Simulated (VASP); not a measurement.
# Sr2ZnSbN: accuracy against cost in the precision settings and PAW data sets, part 4 of 4

Aim: find what the precision settings and PAW data sets change for Sr2ZnSbN, and what they cost. The series runs use PBE, on a cell relaxed with PBE. The cell is invented: it takes the structure of a Materials Project entry for Sr2ZnSb2 (space group 187 there), with some of its atoms replaced by other elements, volume scaled by an estimate. It may not be a known or stable phase.

VASP 6.6.1, plane waves and PAW; the level of theory is named at each step.

Still holding for the runs below: Spin-orbit coupling is off here; with elements this heavy it splits and shifts levels by tenths of an eV or more.

So far. Step 14 (PAW data sets: recommended 54: Sb Sr sv Zn N, PAW …): With 42 valence electrons the pressure is 0.03 GPa, +0.00 GPa from the first of the series, after 15 cycles in 44 s. Step 15 (PAW data sets: GW 64: Sb d GW Sr sv GW Zn sv GW N GW …): With 60 valence electrons the pressure is -0.49 GPa, -0.52 GPa from the first of the series, after 17 cycles in 95 s. The relaxed cell has a = 4.228, c = 8.468 Å (conventional setting).

### Step 16. PAW data sets: hard 64: Sb Sr sv Zn N h, PAW release PBE 64 (continued)

Level of this step: PBE; plane waves and PAW (Sb, Sr_sv, Zn, N_h); invented cell (VASP).

From OUTCAR (step 16):

```text
  Total        0.0367052      0.0367052     -0.0084300      0.0000000      0.0000000      0.0000000
  in kB        0.4486454      0.4486455     -0.1030393      0.0000000      0.0000000      0.0000000
  external PRESSURE =       0.2647505 kB  Pullay stress =       0.0000000 kB

 POSITION                                       TOTAL-FORCE (eV/Angst)
 -----------------------------------------------------------------------------------
      0.00000      0.00000      0.00000         0.000000     -0.000000      0.000000
     -0.00000      2.44089      5.71324        -0.000000      0.000000      0.004514
     -0.00000      2.44089      2.75489        -0.000000     -0.000000     -0.004514
      2.11387      1.22044      0.00000         0.000000     -0.000000      0.000000
      2.11387      1.22044      4.23406         0.000000     -0.000000      0.000000
 -----------------------------------------------------------------------------------
    total drift:                                0.000005      0.000005      0.000000

  FREE ENERGIE OF THE ION-ELECTRON SYSTEM (eV)
  ---------------------------------------------------
  free  energy   TOTEN  =       -18.3633459170 eV

  energy  without entropy=      -18.3632362930  energy(sigma->0) =      -18.36329111

[... 1 part as in an earlier step ...]

[... 2 further parts left out ...]
[key lines of the parts left out:]
E-fermi :   3.4880
```

With 42 valence electrons the pressure is 0.03 GPa, -0.00 GPa from the first of the series, after 15 cycles in 2.4 min.

### Step 17. PAW data sets: soft 64: Sb Sr sv Zn N s, PAW release PBE 64

This step: PBE; plane waves and PAW (Sb, Sr_sv, Zn, N_s); invented cell (VASP 6.6.1).

The input, INCAR:

```
SYSTEM = Sr2ZnSbN
PREC = Accurate
ENCUT = 400
EDIFF = 1E-06
NELM = 100
ISMEAR = -1
SIGMA = 0.05
LREAL = .FALSE.
ALGO = Normal
GGA = PE
LORBIT = 11
LWAVE = .FALSE.
LCHARG = .FALSE.
KPAR = 2
ISIF = 2
```

The input, POSCAR:

```
Sr2ZnSbN
1.0
    4.2277419471      0.0000000000      0.0000000000
   -2.1138709735      3.6613324356      0.0000000000
    0.0000000000      0.0000000000      8.4681219640
Sb Sr Zn N
1 2 1 1
Direct
    0.0000000000      0.0000000000      0.0000000000
    0.3333333300      0.6666666700      0.6746755888
    0.3333333300      0.6666666700      0.3253244112
    0.6666666700      0.3333333300      0.0000000000
    0.6666666700      0.3333333300      0.5000000000
```

The input, KPOINTS:

```
Automatic mesh
0
Gamma
5 5 3
0 0 0
```

The projector-augmented-wave data sets are Sb, Sr_sv, Zn and N_s (PBE family, release 64).

Command:

```console
> mpirun -np 2 vasp_std
```

Log:

```text
[... set-up lines as in an earlier step ...]
 entering main loop
       N       E                     dE             d eps       ncg     rms          rms(c)
DAV:   1     0.290275341218E+03    0.29028E+03   -0.16965E+04   500   0.133E+03
DAV:   2     0.492220641179E+01   -0.28535E+03   -0.28151E+03   600   0.357E+02
DAV:   3    -0.224760151156E+02   -0.27398E+02   -0.27251E+02   811   0.105E+02
DAV:   4    -0.232396819788E+02   -0.76367E+00   -0.76178E+00   728   0.159E+01
[...]
DAV:  14    -0.183591915502E+02   -0.90091E-05   -0.46441E-05   648   0.324E-02    0.134E-02
DAV:  15    -0.183591962239E+02   -0.46737E-05   -0.72621E-06   614   0.125E-02    0.714E-03
DAV:  16    -0.183591960113E+02    0.21262E-06   -0.97272E-06   512   0.122E-02
   1 F= -.18359196E+02 E0= -.18359141E+02  d E =-.110209E-03
```

Elapsed: 31 s, on 2 MPI ranks of AMD EPYC 7R43, shared host; peak memory 0.35 GiB.

Parts of OUTCAR (step 17):

```text
  Total       -0.0497563     -0.0497563     -0.0931250     -0.0000000     -0.0000000      0.0000000
  in kB       -0.6081683     -0.6081685     -1.1382620     -0.0000000     -0.0000000      0.0000000
  external PRESSURE =      -0.7848662 kB  Pullay stress =       0.0000000 kB

 POSITION                                       TOTAL-FORCE (eV/Angst)
 -----------------------------------------------------------------------------------
      0.00000      0.00000      0.00000        -0.000000      0.000000     -0.000000
     -0.00000      2.44089      5.71324         0.000000      0.000000      0.004771
     -0.00000      2.44089      2.75489         0.000000     -0.000000     -0.004771
      2.11387      1.22044      0.00000        -0.000000      0.000000     -0.000000
      2.11387      1.22044      4.23406        -0.000000      0.000000     -0.000000
 -----------------------------------------------------------------------------------
    total drift:                                0.000017     -0.000002     -0.000000

  FREE ENERGIE OF THE ION-ELECTRON SYSTEM (eV)
  ---------------------------------------------------
  free  energy   TOTEN  =       -18.3591960113 eV

  energy  without entropy=      -18.3590858018  energy(sigma->0) =      -18.35914091

[... 1 part as in an earlier step ...]

[... 2 further parts left out ...]
[key lines of the parts left out:]
E-fermi :   3.4888
```

With 42 valence electrons the pressure is -0.08 GPa, -0.11 GPa from the first of the series, after 16 cycles in 31 s.

### Step 18. The PAW data sets series as a table

This step: convergence of PBE results with the datasets; plane waves and PAW; invented cell (VASP 6.6.1).

This step runs nothing: it gathers the runs above.

Differences are taken from the run with minimal 64: Sb Sr_sv Zn N. Results of the series, by row:

```tsv
setting	status	pressure (GPa)	largest force difference (meV/Å)	gap (eV)	SCF cycles	wall time (s)
minimal 64: Sb Sr_sv Zn N, 520 eV	converged	0.02747	0	0.7209	15	38
recommended 54: Sb Sr_sv Zn N, 520 eV	converged	0.02747	0	0.7209	15	44
gw 64: Sb_d_GW Sr_sv_GW Zn_sv_GW N_GW, 550 eV	converged	-0.4908	25.73	0.7316	17	95.1
hard 64: Sb Sr_sv Zn N_h, 990 eV	converged	0.02648	0.6	0.7219	15	144.1
soft 64: Sb Sr_sv Zn N_s, 400 eV	converged	-0.07849	0.343	0.7213	16	31
```

### Step 19. Results

```
spread of the pressure over the precision settings : 0.0204 GPa
spread of the energy over the precision settings   : 0.733 meV/atom
spread of the pressure over the PAW data sets      : 0.518 GPa
```

In words: Among the precision settings, PREC = Low moves the energy most against PREC = Accurate (-0.7 meV an atom), and LREAL = Auto the pressure (-0.01 GPa). The fastest converged run is PREC = Low, at 26 s against 46 s; on a shared host such times are rough. LREAL = Auto is slower here: projection in real space pays only in large cells. The choice of data set moves the pressure between -0.49 GPa (gw 64: Sb_d_GW Sr_sv_GW Zn_sv_GW N_GW) and 0.03 GPa (minimal 64: Sb Sr_sv Zn N); the cutoffs differ too (400, 520, 550 and 990 eV). The gap moves by up to 0.01 eV. Data sets differ in their zero of energy, so energies are not compared.

[Lines on the potential files, build, host, timing and source positions are cut from VASP's logs without a mark.]

[Logs are printed without paths, hosts, clocks, repeated set-up lines and the standing remarks that a program may print on its own settings, such as how far it seeks lower states.]

[Hosts, paths, dates, database ids (printed as entryN), source tags and the programs' standing remarks are cut or masked in the printed files.]

[A measured line is paired with the nearest computed mode of its activity, which favours agreement.]

[In band tables of VASP the shares of atoms and orbitals are scaled to a sum of 1 inside the atoms' spheres.]
